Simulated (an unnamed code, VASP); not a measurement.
# Cross-check of CoRh2O4 between VASP and the unnamed code

Wanted: the spread between two codes on one cell, functional and k mesh.

Main program and level: unnamed code; plane waves, with VASP 6.6.1 beside it; single point at PBE, DFT+U.

In doubt: warnings of the run leave room for a lower electronic state, so energies may not be the lowest and differences between runs may mislead.

## Step 1: Starting point

The structure is cubic, space group Fd-3m (No. 227). The conventional cell has a = 8.504 Å, b = 8.504 Å, c = 8.504 Å, α = 90.00°, β = 90.00°, γ = 90.00°. Nearest to Co lie 4 O at 1.97 Å. Rh has 6 O at 2.05 Å nearest. O has 1 Co at 1.97 Å and 3 Rh at 2.05 Å nearest. Farther neighbours and most contacts between anions are not listed.

Structure file:

```
Co Rh O
1.0
     0.00000    4.25179    4.25179
     4.25179    0.00000    4.25179
     4.25179    4.25179    0.00000
Co Rh O
2 4 8
Direct
  0.50000 0.50000 0.50000
  0.75000 0.75000 0.75000
  0.12500 0.12500 0.62500
  0.12500 0.12500 0.12500
  0.12500 0.62500 0.12500
  0.62500 0.12500 0.12500
  0.88386 0.34841 0.88386
  0.88386 0.88386 0.88386
  0.88386 0.88386 0.34841
  0.36614 0.36614 0.90159
  0.36614 0.90159 0.36614
  0.34841 0.88386 0.88386
  0.36614 0.36614 0.36614
  0.90159 0.36614 0.36614
```

## Step 2: VASP: single point, PBE, DFT+U

A single point gives forces, pressure and levels at one fixed geometry, so differences don't come from the geometry; what else differs is listed under the comparison.

Lines of VASP's logs that name or quote its potential files are left out.

Contents of INCAR:

```
SYSTEM = CoRh2O4
PREC = Normal
ENCUT = 480
EDIFF = 1E-06
NELM = 150
ISMEAR = -1
SIGMA = 0.02
LREAL = .FALSE.
ALGO = Normal
GGA = PE
NBANDS = 85
ISPIN = 2
MAGMOM = 3 3 1 1 1 1 0 0 0 0 0 0 0 0
LDAU = .TRUE.
LDAUTYPE = 2
LDAUL = 2 2 -1
LDAUU = 3.5 2 0
LDAUJ = 0 0 0
LDAUPRINT = 1
LASPH = .TRUE.
LMAXMIX = 4
LORBIT = 11
LWAVE = .FALSE.
LCHARG = .TRUE.
KPAR = 4
AMIX = 0.2
BMIX = 1E-04
AMIX_MAG = 0.8
BMIX_MAG = 1E-04
```

Contents of POSCAR:

```
CoRh2O4
1.0
    0.0000000000      4.2517911642      4.2517911642
    4.2517911642      0.0000000000      4.2517911642
    4.2517911642      4.2517911642      0.0000000000
Co Rh O
2 4 8
Direct
    0.5000000000      0.5000000000      0.5000000000
    0.7500000000      0.7500000000      0.7500000000
    0.1250000000      0.1250000000      0.6250000000
    0.1250000000      0.1250000000      0.1250000000
    0.1250000000      0.6250000000      0.1250000000
    0.6250000000      0.1250000000      0.1250000000
    0.8838629600      0.3484111100      0.8838629600
    0.8838629600      0.8838629600      0.8838629600
    0.8838629600      0.8838629600      0.3484111100
    0.3661370400      0.3661370300      0.9015889000
    0.3661370300      0.9015889000      0.3661370400
    0.3484111100      0.8838629600      0.8838629600
    0.3661370400      0.3661370300      0.3661370400
    0.9015889000      0.3661370400      0.3661370300
```

Contents of KPOINTS:

```
Automatic mesh
0
Gamma
6 6 6
0 0 0
```

The projector-augmented-wave data sets are Co, Rh_pv and O (PBE family, release 64).

Run with:

```console
mpirun -np 4 vasp_std
```

Numbers of over 12 decimals in the logs are rounded to 6 here.

Log:

```text
[banner, memory and clock lines left out]
running    4 mpi-ranks, on    1 nodes
 distrk:  each k-point on    1 cores,    4 groups
 distr:  one band on    1 cores,    1 groups

 POSCAR found type information on POSCAR CoRhO
 POSCAR found :  3 types and      14 ions
 LDA part: xc-table for (Slater+PW92), standard interpolation
 POSCAR, INCAR and KPOINTS ok, starting setup
 FFT: planning ... GRIDC
 FFT: planning ... GRID_SOFT
 FFT: planning ... GRID
 WAVECAR not read
 entering main loop
       N       E                     dE             d eps       ncg     rms          rms(c)
DAV:   1     0.161704373465E+04    0.16170E+04   -0.64583E+04  5576   0.160E+03
DAV:   2     0.818729656419E+02   -0.15352E+04   -0.14261E+04  5696   0.493E+02
DAV:   3    -0.885813132843E+02   -0.17045E+03   -0.15871E+03  5677   0.170E+02
DAV:   4    -0.963703998920E+02   -0.77891E+01   -0.76006E+01  6155   0.388E+01
DAV:   5    -0.965531073475E+02   -0.18271E+00   -0.18212E+00  6472   0.623E+00    0.663E+01
DAV:   6    -0.101655950015E+03   -0.51028E+01   -0.49890E+01  7620   0.929E+01    0.769E+01
DAV:   7    -0.795117782968E+02    0.22144E+02   -0.32388E+01  7410   0.668E+01    0.321E+01
DAV:   8    -0.826745322907E+02   -0.31628E+01   -0.83270E+00  7132   0.112E+01    0.246E+01
DAV:   9    -0.839920186220E+02   -0.13175E+01   -0.14148E+00  8307   0.110E+01    0.109E+01
DAV:  10    -0.848291591227E+02   -0.83714E+00   -0.47868E-01  7168   0.585E+00    0.308E+00
DAV:  11    -0.849032317221E+02   -0.74073E-01   -0.76750E-02  7692   0.305E+00    0.134E+00
DAV:  12    -0.849102082026E+02   -0.69765E-02   -0.35515E-02  7403   0.141E+00    0.653E-01
DAV:  13    -0.849157472443E+02   -0.55390E-02   -0.44931E-03  7238   0.722E-01    0.399E-01
DAV:  14    -0.849193829604E+02   -0.36357E-02   -0.24777E-03  7736   0.469E-01    0.181E-01
DAV:  15    -0.849195324287E+02   -0.14947E-03   -0.69640E-04  6328   0.139E-01    0.674E-02
DAV:  16    -0.849195308156E+02    0.16131E-05   -0.40510E-05  6752   0.775E-02    0.338E-02
DAV:  17    -0.849195246058E+02    0.62098E-05   -0.20995E-05  7584   0.576E-02    0.136E-02
DAV:  18    -0.849195252480E+02   -0.64217E-06   -0.80588E-06  6968   0.235E-02
   1 F= -.84919525E+02 E0= -.84919525E+02  d E =-.697237E-14  mag=     6.0002
```

OUTCAR, selected parts (step 2):

```text
ion  position               nearest neighbor table
   1  0.500  0.500  0.500-  13 1.97  10 1.97  11 1.97  14 1.97
   2  0.750  0.750  0.750-   8 1.97   7 1.97   9 1.97  12 1.97
   3  0.125  0.125  0.625-  11 2.05  13 2.05  12 2.05   7 2.05  14 2.05   8 2.05   4 3.01   4 3.01
                             5 3.01   6 3.01   5 3.01   6 3.01
   4  0.125  0.125  0.125-  10 2.05  11 2.05  14 2.05   9 2.05  12 2.05   7 2.05   3 3.01   5 3.01
                             6 3.01   3 3.01   5 3.01   6 3.01
   5  0.125  0.625  0.125-  14 2.05   9 2.05  12 2.05  10 2.05   8 2.05  13 2.05   4 3.01   3 3.01
                             3 3.01   4 3.01   6 3.01   6 3.01
   6  0.625  0.125  0.125-  10 2.05  13 2.05   9 2.05   7 2.05  11 2.05   8 2.05   4 3.01   3 3.01
                             5 3.01   3 3.01   4 3.01   5 3.01
   7  0.884  0.348  0.884-   2 1.97   3 2.05   6 2.05   4 2.05
   8  0.884  0.884  0.884-   2 1.97   5 2.05   6 2.05   3 2.05
   9  0.884  0.884  0.348-   2 1.97   5 2.05   6 2.05   4 2.05
  10  0.366  0.366  0.902-   1 1.97   6 2.05   4 2.05   5 2.05
  11  0.366  0.902  0.366-   1 1.97   3 2.05   4 2.05   6 2.05
  12  0.348  0.884  0.884-   2 1.97   3 2.05   5 2.05   4 2.05
  13  0.366  0.366  0.366-   1 1.97   3 2.05   6 2.05   5 2.05
  14  0.902  0.366  0.366-   1 1.97   5 2.05   4 2.05   3 2.05

  LATTYP: Found a face centered cubic cell.
 ALAT       =     8.5035823284

 Subroutine GETGRP returns: Found 48 space group operations
 (whereof 24 operations were pure point group operations)

The static configuration has the point symmetry T_d .
 The point group associated with its full space group is O_h .

 Found     16 irreducible k-points:

   k-points           NKPTS =     16   k-points in BZ     NKDIM =     16   number of bands    NBANDS=     85

   dimension x,y,z NGX =    32 NGY =   32 NGZ =   32
   dimension x,y,z NGXF=    64 NGYF=   64 NGZF=   64

   ENCUT  =  480.0 eV  35.28 Ry    5.94 a.u.  10.74 10.74 10.74*2*pi/ulx,y,z

   NELECT =     126.0000    total number of electrons

 k-points in reciprocal lattice and weights: Automatic mesh
   0.00000000  0.00000000  0.00000000       0.005
   0.16666667  0.00000000  0.00000000       0.037
   0.33333333  0.00000000  0.00000000       0.037
   0.50000000  0.00000000  0.00000000       0.019
   0.16666667  0.16666667  0.00000000       0.028
   0.33333333  0.16666667  0.00000000       0.111
   0.50000000  0.16666667  0.00000000       0.111
  -0.33333333  0.16666667  0.00000000       0.111
  -0.16666667  0.16666667  0.00000000       0.056
[...]
-0.33333333  0.33333333  0.16666667       0.111
  -0.33333333  0.50000000  0.16666667       0.056

atom =   1  type =  1  l = 2

 onsite density matrix

spin component  1

  0.9846  0.0000  0.0000 -0.0000 -0.0000
  0.0000  0.9846  0.0000 -0.0000  0.0000
  0.0000  0.0000  0.9648 -0.0000  0.0000
 -0.0000 -0.0000 -0.0000  0.9846 -0.0000
 -0.0000  0.0000  0.0000 -0.0000  0.9648

spin component  2

  0.1257 -0.0000 -0.0000  0.0000  0.0000
 -0.0000  0.1257 -0.0000  0.0000 -0.0000
 -0.0000 -0.0000  0.9537  0.0000 -0.0000
  0.0000  0.0000  0.0000  0.1257 -0.0000
  0.0000 -0.0000 -0.0000 -0.0000  0.9537

 occupancies and eigenvectors

  o =  0.1257  v =  0.0000  0.0000  0.0000  0.0000  0.0000  0.0000 -0.7153 -0.0000  0.6988 -0.0000      0.0000  0.0000  0.0000  0.0000  0.0000  0.0000  0.0000  0.0000  0.0000  0.0000
  o =  0.1257  v =  0.0000  0.0000  0.0000  0.0000  0.0000  1.0000  0.0000  0.0000  0.0000  0.0000      0.0000  0.0000  0.0000  0.0000  0.0000  0.0000  0.0000  0.0000  0.0000  0.0000
  o =  0.1257  v =  0.0000  0.0000  0.0000  0.0000  0.0000  0.0000  0.6988 -0.0000  0.7153  0.0000      0.0000  0.0000  0.0000  0.0000  0.0000  0.0000  0.0000  0.0000  0.0000  0.0000
  o =  0.9537  v =  0.0000  0.0000  0.0000  0.0000  0.0000  0.0000 -0.0000  0.9927  0.0000  0.1209      0.0000  0.0000  0.0000  0.0000  0.0000  0.0000  0.0000  0.0000  0.0000  0.0000
  o =  0.9537  v =  0.0000  0.0000  0.0000  0.0000  0.0000  0.0000  0.0000  0.1209  0.0000 -0.9927      0.0000  0.0000  0.0000  0.0000  0.0000  0.0000  0.0000  0.0000  0.0000  0.0000
  o =  0.9648  v =  0.0000 -0.0000  0.9878  0.0000 -0.1559  0.0000  0.0000  0.0000  0.0000  0.0000      0.0000  0.0000  0.0000  0.0000  0.0000  0.0000  0.0000  0.0000  0.0000  0.0000
  o =  0.9648  v =  0.0000 -0.0000  0.1559 -0.0000  0.9878  0.0000  0.0000  0.0000  0.0000  0.0000      0.0000  0.0000  0.0000  0.0000  0.0000  0.0000  0.0000  0.0000  0.0000  0.0000
  o =  0.9846  v =  1.0000  0.0000  0.0000  0.0000  0.0000  0.0000  0.0000  0.0000  0.0000  0.0000      0.0000  0.0000  0.0000  0.0000  0.0000  0.0000  0.0000  0.0000  0.0000  0.0000
[...]
o =  0.9274  v = -0.8165 -0.4082  0.0025  0.4082  0.0000  0.0000  0.0000  0.0000  0.0000  0.0000      0.0000  0.0000  0.0000  0.0000  0.0000  0.0000  0.0000  0.0000  0.0000  0.0000

 average (electrostatic) potential at core
       1 -82.0307       2 -82.0307       3 -75.4796       4 -75.4796       5 -75.4796
       6 -75.4796       7 -69.1314       8 -69.1314       9 -69.1314      10 -69.1314
      11 -69.1314      12 -69.1314      13 -69.1314      14 -69.1314

 E-fermi :   7.0914

 spin component 1
 k-point     1 :       0.0000    0.0000    0.0000
  band No.  band energies     occupation
    ...
     62       5.7618      1.00000
     63       5.7618      1.00000
     64       6.1877      1.00000
     65       6.1877      1.00000
     66       6.1877      1.00000
     67       9.5837      0.00000
     68       9.5837      0.00000
     69       9.5837      0.00000
     70       9.6205      0.00000
     71       9.6808      0.00000
    ...

 k-point     2 :       0.1667    0.0000    0.0000
  band No.  band energies     occupation
    ...
     62       5.8051      1.00000
     63       5.8052      1.00000
     64       6.1669      1.00000
     65       6.1669      1.00000
     66       6.1988      1.00000
     67       9.4619      0.00000
     68       9.5111      0.00000
     69       9.5112      0.00000
     70       9.5754      0.00000
     71       9.5755      0.00000
    ...

 k-point     3 :       0.3333    0.0000    0.0000
  band No.  band energies     occupation
    ...
     62       5.8905      1.00000
     63       5.8906      1.00000
     64       6.1335      1.00000
     65       6.1335      1.00000
     66       6.1996      1.00000
     67       9.2356      0.00000
     68       9.3446      0.00000
     69       9.3447      0.00000
     70       9.3592      0.00000
     71       9.3592      0.00000
    ...

 k-point     4 :       0.5000    0.0000    0.0000
  band No.  band energies     occupation
    ...
     62       5.9086      1.00000
     63       5.9087      1.00000
     64       6.1288      1.00000
     65       6.1288      1.00000
     66       6.1919      1.00000
     67       9.1263      0.00000
     68       9.2377      0.00000
     69       9.2377      0.00000
     70       9.2764      0.00000
     71       9.2764      0.00000
    ...

 k-point     5 :       0.1667    0.1667    0.0000
  band No.  band energies     occupation
    ...
     62       5.8176      1.00000
     63       5.8176      1.00000
     64       6.1616      1.00000
     65       6.2154      1.00000
     66       6.2154      1.00000
     67       9.2231      0.00000
     68       9.3620      0.00000
     69       9.5237      0.00000
     70       9.5237      0.00000
     71       9.6244      0.00000
    ...

 k-point     6 :       0.3333    0.1667    0.0000
  band No.  band energies     occupation
    ...
     62       5.8876      1.00000
     63       5.9328      1.00000
     64       6.1798      1.00000
     65       6.2519      1.00000
     66       6.2667      1.00000
     67       8.9386      0.00000
     68       9.1371      0.00000
     69       9.3351      0.00000
     70       9.3558      0.00000
     71       9.5224      0.00000
    ...

  Total        5.1795662      5.1795662      5.1795662     -0.0000000      0.0000000     -0.0000000
  in kB       53.9831473     53.9831473     53.9831473     -0.0000000      0.0000000     -0.0000000
  external PRESSURE =      53.9831473 kB  Pullay stress =       0.0000000 kB

  energy-cutoff  :      480.00
  volume of cell :      153.73
      direct lattice vectors                 reciprocal lattice vectors
     0.000000000  4.251791164  4.251791164    -0.117597497  0.117597497  0.117597497
     4.251791164  0.000000000  4.251791164     0.117597497 -0.117597497  0.117597497
     4.251791164  4.251791164  0.000000000     0.117597497  0.117597497 -0.117597497

 POSITION                                       TOTAL-FORCE (eV/Angst)
 -----------------------------------------------------------------------------------
      4.25179      4.25179      4.25179         0.000000      0.000000      0.000000
      6.37769      6.37769      6.37769         0.000000      0.000000      0.000000
      3.18884      3.18884      1.06295         0.000000      0.000000      0.000000
      1.06295      1.06295      1.06295         0.000000      0.000000      0.000000
      3.18884      1.06295      3.18884         0.000000      0.000000      0.000000
      1.06295      3.18884      3.18884         0.000000      0.000000      0.000000
      5.23937      7.51600      5.23937        -0.086022      0.086022     -0.086022
      7.51600      7.51600      7.51600         0.086022      0.086022      0.086022
      5.23937      5.23937      7.51600        -0.086022     -0.086022      0.086022
      5.39011      5.39011      3.11348         0.086022      0.086022     -0.086022
      5.39011      3.11348      5.39011         0.086022     -0.086022      0.086022
      7.51600      5.23937      5.23937         0.086022     -0.086022     -0.086022
      3.11348      3.11348      3.11348        -0.086022     -0.086022     -0.086022
      3.11348      5.39011      5.39011        -0.086022      0.086022      0.086022
 -----------------------------------------------------------------------------------
    total drift:                                0.000049     -0.000000      0.000049

  FREE ENERGIE OF THE ION-ELECTRON SYSTEM (eV)
  ---------------------------------------------------
  free  energy   TOTEN  =       -84.9195252480 eV

  energy  without entropy=      -84.9195252480  energy(sigma->0) =      -84.91952525

 total charge
# of ion       s       p       d       tot
------------------------------------------
    1        0.340   0.406   7.143   7.889
    2        0.340   0.406   7.143   7.889
    3        0.325   6.306   7.080  13.711
    4        0.325   6.306   7.080  13.711
    5        0.325   6.306   7.080  13.711
    6        0.325   6.306   7.080  13.711
    7        1.557   3.442   0.000   4.999
    8        1.557   3.442   0.000   4.999
    9        1.557   3.442   0.000   4.999
   10        1.557   3.442   0.000   4.999
   11        1.557   3.442   0.000   4.999
   12        1.557   3.442   0.000   4.999
   13        1.557   3.442   0.000   4.999
   14        1.557   3.442   0.000   4.999
--------------------------------------------------
tot         14.436  53.573  42.605 110.614

 magnetization (x)
# of ion       s       p       d       tot
------------------------------------------
    1        0.015   0.045   2.597   2.657
    2        0.015   0.045   2.597   2.657
    3        0.003   0.004   0.044   0.051
    4        0.003   0.004   0.044   0.051
    5        0.003   0.004   0.044   0.051
    6        0.003   0.004   0.044   0.051
    7        0.005   0.034   0.000   0.039
    8        0.005   0.034   0.000   0.039
    9        0.005   0.034   0.000   0.039
   10        0.005   0.034   0.000   0.039
   11        0.005   0.034   0.000   0.039
   12        0.005   0.034   0.000   0.039
   13        0.005   0.034   0.000   0.039
   14        0.005   0.034   0.000   0.039
--------------------------------------------------
tot          0.081   0.375   5.372   5.828

[... 6 further parts left out ...]
```

The magnetic state follows from one typed start and may not be the lowest.

(Part 1 of 2 ends here.)

[Lines on the potential files, build, host, timing and source positions are cut from VASP's logs without a mark.]

[Logs are printed without paths, hosts, clocks, repeated set-up lines and the standing remarks that a program may print on its own settings, such as how far it seeks lower states.]

[Hosts, paths, dates, database ids (printed as entryN), source tags and the programs' standing remarks are cut or masked in the printed files.]
